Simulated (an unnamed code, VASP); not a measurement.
## Cross-check of AlAs between VASP and the unnamed code

Aim: how closely do two programs agree when they are given the same cell, functional and k mesh? The cell is taken from a series of runs on this material, whose earlier steps may have relaxed, scaled, displaced or heated it; both programs get it as it stands.

Main program and level: unnamed code; plane waves, with VASP 6.6.1 beside it; LDA.

### 1. The starting structure

It takes space group I-4m2 (No. 119, tetragonal). Conventional cell: a = 3.994 Å, b = 3.994 Å, c = 5.573 Å, α = 90.00°, β = 90.00°, γ = 90.00°. Al has 4 As at 2.43 Å nearest. Nearest to As lie 4 Al at 2.43 Å. Farther neighbours are not listed.

As a file:

```xyz
2
Lattice="0.0000 2.8241 2.7863 2.8241 0.0000 2.7863 2.8241 2.8241 0.0000" Properties=species:S:1:pos:R:3 pbc="T T T"
Al    0.0000    0.0000    0.0000
As    4.2361    4.2361    4.1794
```

### 2. VASP: zone-centre phonons, LDA

Second derivatives magnify differences that forces hide, and they need a tight electronic threshold.

Lines of VASP's logs that name or quote its potential files are left out.

INCAR

```
SYSTEM = AlAs
PREC = Accurate
ENCUT = 500
EDIFF = 1E-08
NELM = 120
ISMEAR = 0
SIGMA = 0.01
LREAL = .FALSE.
ALGO = Normal
GGA = CA
NBANDS = 10
LORBIT = 11
LWAVE = .FALSE.
LCHARG = .FALSE.
ISIF = 2
IBRION = 8
LEPSILON = .TRUE.
LASPH = .TRUE.
GGA_COMPAT = .FALSE.
EFERMI = MIDGAP
KPAR = 2
```

POSCAR

```
AlAs
1.0
    0.0000000000      2.8240604043      2.7862923455
    2.8240604043      0.0000000000      2.7862923455
    2.8240604043      2.8240604043      0.0000000000
Al As
1 1
Direct
    0.0000000000      0.0000000000      0.0000000000
    0.7500000000      0.7500000000      0.7500000000
```

KPOINTS

```
Automatic mesh
0
Gamma
12 12 12
0 0 0
```

The projector-augmented-wave data sets are Al and As (LDA family, release 64).

Started as:

```
$ mpirun -np 2 vasp_std
```

Numbers of over 12 decimals in the logs are rounded to 6 here.

What it wrote:

```text
[banner, memory and clock lines left out]
running    2 mpi-ranks, on    1 nodes
 distrk:  each k-point on    1 cores,    2 groups
 distr:  one band on    1 cores,    1 groups

 POSCAR found type information on POSCAR AlAs
 POSCAR found :  2 types and       2 ions
 LDA part: xc-table for (Slater(with rela. corr.)+CA(PZ))
 , standard interpolation
 POSCAR, INCAR and KPOINTS ok, starting setup
 FFT: planning ... GRIDC
 FFT: planning ... GRID_SOFT
 FFT: planning ... GRID
 WAVECAR not read
 entering main loop
       N       E                     dE             d eps       ncg     rms          rms(c)
DAV:   1     0.130649252768E+02    0.13065E+02   -0.29764E+03  3268   0.583E+02
DAV:   2    -0.992253379143E+01   -0.22987E+02   -0.22158E+02  4282   0.900E+01
DAV:   3    -0.108307727230E+02   -0.90824E+00   -0.90672E+00  4052   0.188E+01
DAV:   4    -0.108368215757E+02   -0.60489E-02   -0.60484E-02  3864   0.179E+00
DAV:   5    -0.108368975692E+02   -0.75994E-04   -0.75993E-04  3900   0.194E-01    0.343E+00
DAV:   6    -0.105764834044E+02    0.26041E+00   -0.42559E-01  3520   0.253E+00    0.193E+00
DAV:   7    -0.105179446287E+02    0.58539E-01   -0.19516E-01  3856   0.181E+00    0.669E-01
DAV:   8    -0.105144142509E+02    0.35304E-02   -0.13675E-02  3494   0.576E-01    0.905E-02
DAV:   9    -0.105143759761E+02    0.38275E-04   -0.74166E-04  3610   0.149E-01    0.412E-02
DAV:  10    -0.105143869527E+02   -0.10977E-04   -0.36167E-05  3604   0.327E-02    0.111E-02
DAV:  11    -0.105143881986E+02   -0.12459E-05   -0.25283E-06  3894   0.950E-03    0.640E-03
DAV:  12    -0.105143878453E+02    0.35331E-06   -0.15586E-06  3508   0.509E-03    0.129E-03
DAV:  13    -0.105143878485E+02   -0.32421E-08   -0.42291E-08  3812   0.138E-03
   1 F= -.10514388E+02 E0= -.10514388E+02  d E =0.000000E+00
 Linear response reoptimize wavefunctions to high precision
DAV:   1    -0.105143878470E+02    0.15199E-08   -0.47297E-09  3542   0.321E-04
DAV:   2    -0.105143878470E+02   -0.92086E-11   -0.81902E-11  1792   0.667E-05
 Linear response G [H, r] |phi>, progress :
  Direction:   1
       N       E                     dE             d eps       ncg     rms
RMM:   1    -0.424929156991E+02   -0.42493E+02    0.45887E+01  8408   0.441E+01
RMM:   2    -0.342484293197E+02    0.82445E+01   -0.35307E+00  5351   0.113E+01
RMM:   3    -0.342479195529E+02    0.50977E-03   -0.73633E-02  5442   0.152E+00
RMM:   4    -0.342473121037E+02    0.60745E-03   -0.27489E-03  5785   0.233E-01
RMM:   5    -0.342471788193E+02    0.13328E-03   -0.17007E-04  5727   0.396E-02
RMM:   6    -0.342471670073E+02    0.11812E-04   -0.10739E-05  5984   0.773E-03
RMM:   7    -0.342471659679E+02    0.10394E-05    0.13412E-06  5948   0.159E-03
RMM:   8    -0.342471659632E+02    0.47289E-08    0.93110E-07  6010   0.420E-04
RMM:   9    -0.342471655921E+02    0.37109E-06    0.24408E-06  4853   0.180E-04
RMM:  10    -0.342471654887E+02    0.10335E-06   -0.81778E-07  3952   0.140E-04
RMM:  11    -0.342471663438E+02   -0.85502E-06    0.14272E-05  3387   0.138E-04
RMM:  12    -0.342471658741E+02    0.46962E-06   -0.14133E-05  2901   0.138E-04
RMM:  13    -0.342471659614E+02   -0.87245E-07    0.79895E-06  2333   0.137E-04
 Linear response G [H, r] |phi>, progress :
  Direction:   2
       N       E                     dE             d eps       ncg     rms
RMM:   1    -0.357334060256E+02   -0.35733E+02    0.80628E+01  8221   0.422E+01
RMM:   2    -0.301696291606E+02    0.55638E+01   -0.28770E+00  5343   0.102E+01
RMM:   3    -0.301738194052E+02   -0.41902E-02   -0.63536E-02  5451   0.139E+00
RMM:   4    -0.301733113986E+02    0.50801E-03   -0.24294E-03  5815   0.217E-01
RMM:   5    -0.301731980295E+02    0.11337E-03   -0.15950E-04  5783   0.373E-02
RMM:   6    -0.301731878404E+02    0.10189E-04   -0.19036E-05  6010   0.739E-03
RMM:   7    -0.301731868440E+02    0.99634E-06   -0.81739E-06  5976   0.154E-03
RMM:   8    -0.301731866022E+02    0.24180E-06   -0.96586E-06  5961   0.426E-04
RMM:   9    -0.301731867216E+02   -0.11939E-06   -0.12423E-05  4844   0.191E-04
RMM:  10    -0.301731867027E+02    0.18947E-07   -0.29008E-05  3978   0.152E-04
RMM:  11    -0.301731869083E+02   -0.20566E-06   -0.17235E-05  3390   0.149E-04
RMM:  12    -0.301731870596E+02   -0.15129E-06   -0.43807E-06  2846   0.149E-04
RMM:  13    -0.301731867486E+02    0.31104E-06   -0.28587E-06  2326   0.149E-04
 Linear response G [H, r] |phi>, progress :
  Direction:   3
       N       E                     dE             d eps       ncg     rms
RMM:   1    -0.388642280822E+02   -0.38864E+02    0.66673E+01  8171   0.432E+01
RMM:   2    -0.322031499309E+02    0.66611E+01   -0.31136E+00  5320   0.107E+01
RMM:   3    -0.322117446031E+02   -0.85947E-02   -0.58362E-02  5409   0.145E+00
RMM:   4    -0.322119863752E+02   -0.24177E-03   -0.11574E-03  5716   0.224E-01
RMM:   5    -0.322119930594E+02   -0.66843E-05   -0.45679E-05  5747   0.382E-02
RMM:   6    -0.322119928239E+02    0.23555E-06   -0.35549E-06  5925   0.749E-03
[...]
RMM:   6    -0.970512710093E+00   -0.12257E-08   -0.11033E-09  5561   0.322E-04
 change of polarisation eV/A/(eV/A) component  2 :     0.753     1.941    -0.487
 dielectric tensor                  component  2 :     3.066     8.903    -1.985
 Linear response to external field (no local field effect), progress :
  Direction:   3
[...]
RMM:  11    -0.112283243013E+01    0.31387E-06   -0.17857E-08  9679   0.415E-05    0.234E-06
 change of polarisation eV/A/(eV/A) component  2 :     0.418     2.087     0.035
 dielectric tensor                  component  2 :     1.701     9.496     0.141
 Linear response to external field, progress :
  Direction:   3
       N       E                     dE             d eps       ncg     rms          rms(c)
RMM:   1    -0.109912379980E+01   -0.10991E+01   -0.46831E+00 12732   0.316E+00
RMM:   2    -0.112315141127E+01   -0.24028E-01   -0.12289E-02  9141   0.569E-01    0.145E+00
RMM:   3    -0.107088943107E+01    0.52262E-01   -0.34391E-02  9146   0.813E-01    0.799E-01
RMM:   4    -0.110048194440E+01   -0.29593E-01   -0.34411E-02  9176   0.849E-01    0.143E-01
RMM:   5    -0.111232164117E+01   -0.11840E-01   -0.98301E-04  9299   0.188E-01    0.184E-02
RMM:   6    -0.111283940198E+01   -0.51776E-03   -0.25569E-05  9539   0.295E-02    0.108E-02
RMM:   7    -0.111319112984E+01   -0.35173E-03   -0.17655E-06  9450   0.828E-03    0.787E-04
RMM:   8    -0.111319155431E+01   -0.42447E-06   -0.38295E-08  9963   0.992E-04    0.393E-04
RMM:   9    -0.111319273509E+01   -0.11808E-05   -0.29037E-08  9762   0.310E-04    0.320E-05
RMM:  10    -0.111319350118E+01   -0.76609E-06   -0.81915E-09  7670   0.516E-05    0.119E-05
RMM:  11    -0.111319317873E+01    0.32245E-06   -0.47161E-08  5485   0.406E-05    0.246E-06
 change of polarisation eV/A/(eV/A) component  3 :     0.755     0.194     2.069
 dielectric tensor                  component  3 :     3.074     0.789     9.424
 Linear response DOF=           4
 Linear response progress:
  Degree of freedom:   1/  4
       N       E                     dE             d eps       ncg     rms          rms(c)
RMM:   1    -0.712710964745E-02   -0.71271E-02    0.51683E-04 22719   0.543E-01
RMM:   2    -0.595514988897E-02    0.11720E-02   -0.49152E-04 14742   0.134E-01    0.498E-02
RMM:   3    -0.589727931510E-02    0.57871E-04   -0.19951E-05 15815   0.246E-02    0.302E-02
RMM:   4    -0.586860580560E-02    0.28674E-04   -0.11354E-05 15479   0.205E-02    0.230E-03
RMM:   5    -0.586092772189E-02    0.76781E-05   -0.45020E-07 16334   0.299E-03    0.662E-04
RMM:   6    -0.585825563152E-02    0.26721E-05   -0.48446E-08 16250   0.839E-04    0.227E-04
RMM:   7    -0.585783414181E-02    0.42149E-06   -0.30257E-08 16447   0.225E-04    0.427E-05
RMM:   8    -0.585779652935E-02    0.37612E-07   -0.22058E-08 16627   0.398E-05    0.172E-05
RMM:   9    -0.585780437523E-02   -0.78459E-08   -0.21002E-08 16821   0.160E-05    0.247E-06
 first order change of Fermi-energy   0.15745E-04
 force on displaced ion       1 direction 1 :  -9.598  -0.000   0.000
 Born effective charge ion    1 direction 1 :   2.140   0.000   0.000
 Linear response progress:
  Degree of freedom:   2/  4
       N       E                     dE             d eps       ncg     rms          rms(c)
RMM:   1    -0.695712026951E-02   -0.69571E-02    0.82158E-04 12998   0.536E-01
RMM:   2    -0.590026493733E-02    0.10569E-02   -0.45698E-04  8667   0.131E-01    0.495E-02
RMM:   3    -0.583918374954E-02    0.61081E-04   -0.12491E-05  9242   0.243E-02    0.300E-02
RMM:   4    -0.580527615912E-02    0.33908E-04   -0.91315E-06  9071   0.204E-02    0.216E-03
RMM:   5    -0.579786805469E-02    0.74081E-05   -0.26836E-07  9514   0.285E-03    0.670E-04
RMM:   6    -0.579512419850E-02    0.27439E-05   -0.31700E-08  9483   0.834E-04    0.220E-04
RMM:   7    -0.579474151331E-02    0.38269E-06   -0.85632E-09  9556   0.212E-04    0.407E-05
RMM:   8    -0.579472243680E-02    0.19077E-07   -0.71653E-09  9690   0.357E-05    0.167E-05
RMM:   9    -0.579472656162E-02   -0.41248E-08   -0.73355E-09  9812   0.152E-05    0.245E-06
 first order change of Fermi-energy   0.11578E-03
 force on displaced ion       1 direction 3 :   0.000   0.000  -9.506
 Born effective charge ion    1 direction 3 :   0.000   0.000   2.081
 Linear response progress:
  Degree of freedom:   3/  4
       N       E                     dE             d eps       ncg     rms          rms(c)
RMM:   1    -0.460978335492E-01   -0.46098E-01    0.85083E-02 22079   0.118E+00
RMM:   2    -0.461573260548E-01   -0.59493E-04   -0.90169E-04 15219   0.200E-01    0.889E-02
RMM:   3    -0.463067952645E-01   -0.14947E-03   -0.77270E-05 15669   0.445E-02    0.502E-02
RMM:   4    -0.466834881596E-01   -0.37669E-03   -0.65201E-05 15447   0.395E-02    0.648E-03
RMM:   5    -0.466771557629E-01    0.63324E-05   -0.19629E-06 16179   0.787E-03    0.222E-03
RMM:   6    -0.466722086175E-01    0.49471E-05   -0.39463E-08 16614   0.113E-03    0.130E-03
RMM:   7    -0.466692450025E-01    0.29636E-05   -0.11552E-08 16501   0.362E-04    0.192E-04
RMM:   8    -0.466691055392E-01    0.13946E-06   -0.80390E-09 16932   0.814E-05    0.173E-05
RMM:   9    -0.466691312204E-01   -0.25681E-07   -0.68439E-09 17020   0.221E-05    0.309E-06
RMM:  10    -0.466691410023E-01   -0.97819E-08   -0.59473E-09 17421   0.868E-06    0.228E-06
 first order change of Fermi-energy   0.42264E-04
 force on displaced ion       2 direction 1 :  -9.600   0.000   0.000
 Born effective charge ion    2 direction 1 :  -2.146   0.000   0.000
 Linear response progress:
  Degree of freedom:   4/  4
       N       E                     dE             d eps       ncg     rms          rms(c)
RMM:   1    -0.459811578738E-01   -0.45981E-01    0.83891E-02 12772   0.118E+00
RMM:   2    -0.460800704373E-01   -0.98913E-04   -0.88180E-04  8920   0.198E-01    0.876E-02
RMM:   3    -0.462268701352E-01   -0.14680E-03   -0.72346E-05  9219   0.436E-02    0.496E-02
RMM:   4    -0.465970096504E-01   -0.37014E-03   -0.61334E-05  9028   0.387E-02    0.633E-03
RMM:   5    -0.465907538677E-01    0.62558E-05   -0.17927E-06  9438   0.757E-03    0.216E-03
RMM:   6    -0.465858528536E-01    0.49010E-05   -0.39949E-08  9683   0.109E-03    0.127E-03
RMM:   7    -0.465828793577E-01    0.29735E-05   -0.14789E-08  9613   0.356E-04    0.184E-04
RMM:   8    -0.465827097335E-01    0.16962E-06   -0.11137E-08  9884   0.803E-05    0.197E-05
RMM:   9    -0.465827520071E-01   -0.42274E-07   -0.11035E-08  9917   0.211E-05    0.300E-06
RMM:  10    -0.465827615858E-01   -0.95787E-08   -0.98656E-09 10102   0.864E-06    0.202E-06
 first order change of Fermi-energy   0.43152E-03
 force on displaced ion       2 direction 3 :  -0.000  -0.000  -9.508
 Born effective charge ion    2 direction 3 :   0.000   0.000  -2.088
 Born effective charges drift removed
 Linear response finished
```

Hardware: 2 MPI ranks of Intel Xeon 6975P-C (Granite Rapids), shared host.

OUTCAR, selected parts (step 2):

```text
ion  position               nearest neighbor table
   1  0.000  0.000  0.000-   2 2.43   2 2.43   2 2.43   2 2.43
   2  0.750  0.750  0.750-   1 2.43   1 2.43   1 2.43   1 2.43

  LATTYP: Found a body centered tetragonal cell.
 ALAT       =     3.9938245247
 C/A-ratio  =     1.3953003334

 Subroutine GETGRP returns: Found  8 space group operations
 (whereof  8 operations were pure point group operations)

The static configuration has the point symmetry D_2d.

 Found    163 irreducible k-points:

   k-points           NKPTS =    163   k-points in BZ     NKDIM =    163   number of bands    NBANDS=     10

   dimension x,y,z NGX =    30 NGY =   30 NGZ =   30
   dimension x,y,z NGXF=    60 NGYF=   60 NGZF=   60

   ENCUT  =  500.0 eV  36.75 Ry    6.06 a.u.   7.23  7.23  7.28*2*pi/ulx,y,z

   NELECT =       8.0000    total number of electrons

 k-points in reciprocal lattice and weights: Automatic mesh
   0.00000000  0.00000000  0.00000000       0.001
   0.08333333  0.00000000  0.00000000       0.005
   0.16666667  0.00000000  0.00000000       0.005
   0.25000000  0.00000000  0.00000000       0.005
   0.33333333  0.00000000  0.00000000       0.005
   0.41666667 -0.00000000  0.00000000       0.005
   0.50000000  0.00000000  0.00000000       0.002
   0.08333333  0.08333333  0.00000000       0.001
   0.16666667  0.08333333  0.00000000       0.005
[...]
-0.33333333  0.16666667  0.50000000       0.002
  -0.25000000  0.25000000  0.50000000       0.001

 average (electrostatic) potential at core
       1 -74.1746       2 -52.8241

  Total        0.1015432      0.1015432      0.3005147      0.0000000      0.0000000      0.0000000
  in kB        3.6606398      3.6606398     10.8335727      0.0000000      0.0000000      0.0000000
  external PRESSURE =       6.0516174 kB  Pullay stress =       0.0000000 kB

  energy-cutoff  :      500.00
  volume of cell :       44.44
      direct lattice vectors                 reciprocal lattice vectors
     0.000000000  2.824060404  2.786292346    -0.177050037  0.177050037  0.179449942
     2.824060404  0.000000000  2.786292346     0.177050037 -0.177050037  0.179449942
     2.824060404  2.824060404  0.000000000     0.177050037  0.177050037 -0.179449942

 POSITION                                       TOTAL-FORCE (eV/Angst)
 -----------------------------------------------------------------------------------
      0.00000      0.00000      0.00000         0.000000      0.000000      0.000000
      4.23609      4.23609      4.17944        -0.000000     -0.000000     -0.000000
 -----------------------------------------------------------------------------------
    total drift:                               -0.000000     -0.000000     -0.000000

 MACROSCOPIC STATIC DIELECTRIC TENSOR (including local field effects in DFT)
 ------------------------------------------------------
           9.496150     0.000000    -0.000000
          -0.000000     9.496150    -0.000000
           0.000000    -0.000000     9.423631
 ------------------------------------------------------

 PIEZOELECTRIC TENSOR (including local field effects)  for field in x, y, z        (C/m^2)
          XX          YY          ZZ          XY          YZ          ZX
  --------------------------------------------------------------------------------
  x     0.00000    -0.00000     0.00000     0.00000     0.65471     0.00000
  y    -0.00000     0.00000    -0.00000     0.00000     0.00000     0.65471
  z     0.00000     0.00000     0.00000     0.66302     0.00000     0.00000

 BORN EFFECTIVE CHARGES (including local field effects) (in |e|, cummulative output)
 ---------------------------------------------------------------------------------
 ion    1
    1     2.14366     0.00000     0.00000
    2     0.00000     2.14366     0.00000
    3     0.00000     0.00000     2.08465
 ion    2
    1    -2.14366     0.00000     0.00000
    2     0.00000    -2.14366     0.00000
    3     0.00000     0.00000    -2.08465

 Eigenvectors and eigenvalues of the dynamical matrix
 ----------------------------------------------------

   1 f  =   10.874734 THz    68.327971 2PiTHz  362.742090 cm-1    44.974267 meV
             X         Y         Z           dx          dy          dz
      0.000000  0.000000  0.000000     0.857442   -0.000000    0.000000
      4.236091  4.236091  4.179439    -0.514581    0.000000    0.000000

   2 f  =   10.874734 THz    68.327971 2PiTHz  362.742090 cm-1    44.974267 meV
             X         Y         Z           dx          dy          dz
      0.000000  0.000000  0.000000     0.000000    0.857442    0.000000
      4.236091  4.236091  4.179439     0.000000   -0.514581    0.000000

   3 f  =   10.822542 THz    68.000040 2PiTHz  361.001159 cm-1    44.758419 meV
             X         Y         Z           dx          dy          dz
      0.000000  0.000000  0.000000     0.000000    0.000000   -0.857430
      4.236091  4.236091  4.179439     0.000000    0.000000    0.514600

   4 f/i=    0.000278 THz     0.001747 2PiTHz    0.009277 cm-1     0.001150 meV
             X         Y         Z           dx          dy          dz
      0.000000  0.000000  0.000000    -0.501650   -0.114634    0.000000
      4.236091  4.236091  4.179439    -0.835895   -0.191013    0.000000

   5 f/i=    0.000278 THz     0.001747 2PiTHz    0.009277 cm-1     0.001150 meV
             X         Y         Z           dx          dy          dz
      0.000000  0.000000  0.000000    -0.114634    0.501650   -0.000000
      4.236091  4.236091  4.179439    -0.191013    0.835895   -0.000000

   6 f/i=    0.000511 THz     0.003213 2PiTHz    0.017059 cm-1     0.002115 meV
             X         Y         Z           dx          dy          dz
      0.000000  0.000000  0.000000    -0.000000    0.000000    0.514600
      4.236091  4.236091  4.179439    -0.000000    0.000000    0.857430

 MACROSCOPIC STATIC DIELECTRIC TENSOR IONIC CONTRIBUTION
 ------------------------------------------------------
           1.949156    -0.000000     0.000000
          -0.000000     1.949156     0.000000
           0.000000     0.000000     1.861088
 ------------------------------------------------------

 ELASTIC MODULI CONTR FROM IONIC RELAXATION (kBar)
 Direction    XX          YY          ZZ          XY          YZ          ZX
 --------------------------------------------------------------------------------
 XX           0.0000      0.0000      0.0000      0.0000      0.0000      0.0000
 YY           0.0000      0.0000      0.0000      0.0000      0.0000      0.0000
 ZZ           0.0000      0.0000      0.0000      0.0000      0.0000      0.0000
 XY           0.0000      0.0000      0.0000   -260.2576      0.0000      0.0000
 YZ           0.0000      0.0000      0.0000      0.0000   -257.2108      0.0000
 ZX           0.0000      0.0000      0.0000      0.0000      0.0000   -242.7917
 --------------------------------------------------------------------------------

 PIEZOELECTRIC TENSOR IONIC CONTR  for field in x, y, z        (C/m^2)
          XX          YY          ZZ          XY          YZ          ZX
  --------------------------------------------------------------------------------
  x     0.00000     0.00000     0.00000     0.00000    -0.66625     0.00000
  y     0.00000     0.00000     0.00000     0.00000     0.00000    -0.64731
  z     0.00000     0.00000     0.00000    -0.65487     0.00000     0.00000
```

The dielectric response converges more slowly with the mesh than energies do, so tensor and charges may still move on a finer one.

(Continued in part 2 of 2.)

[Lines on the potential files, build, host, timing and source positions are cut from VASP's logs without a mark.]

[Logs are printed without paths, hosts, clocks, repeated set-up lines and the standing remarks that a program may print on its own settings, such as how far it seeks lower states.]

[Hosts, paths, dates, database ids (printed as entryN), source tags and the programs' standing remarks are cut or masked in the printed files.]

[VASP runs that did not converge can be left out without a line of their own.]
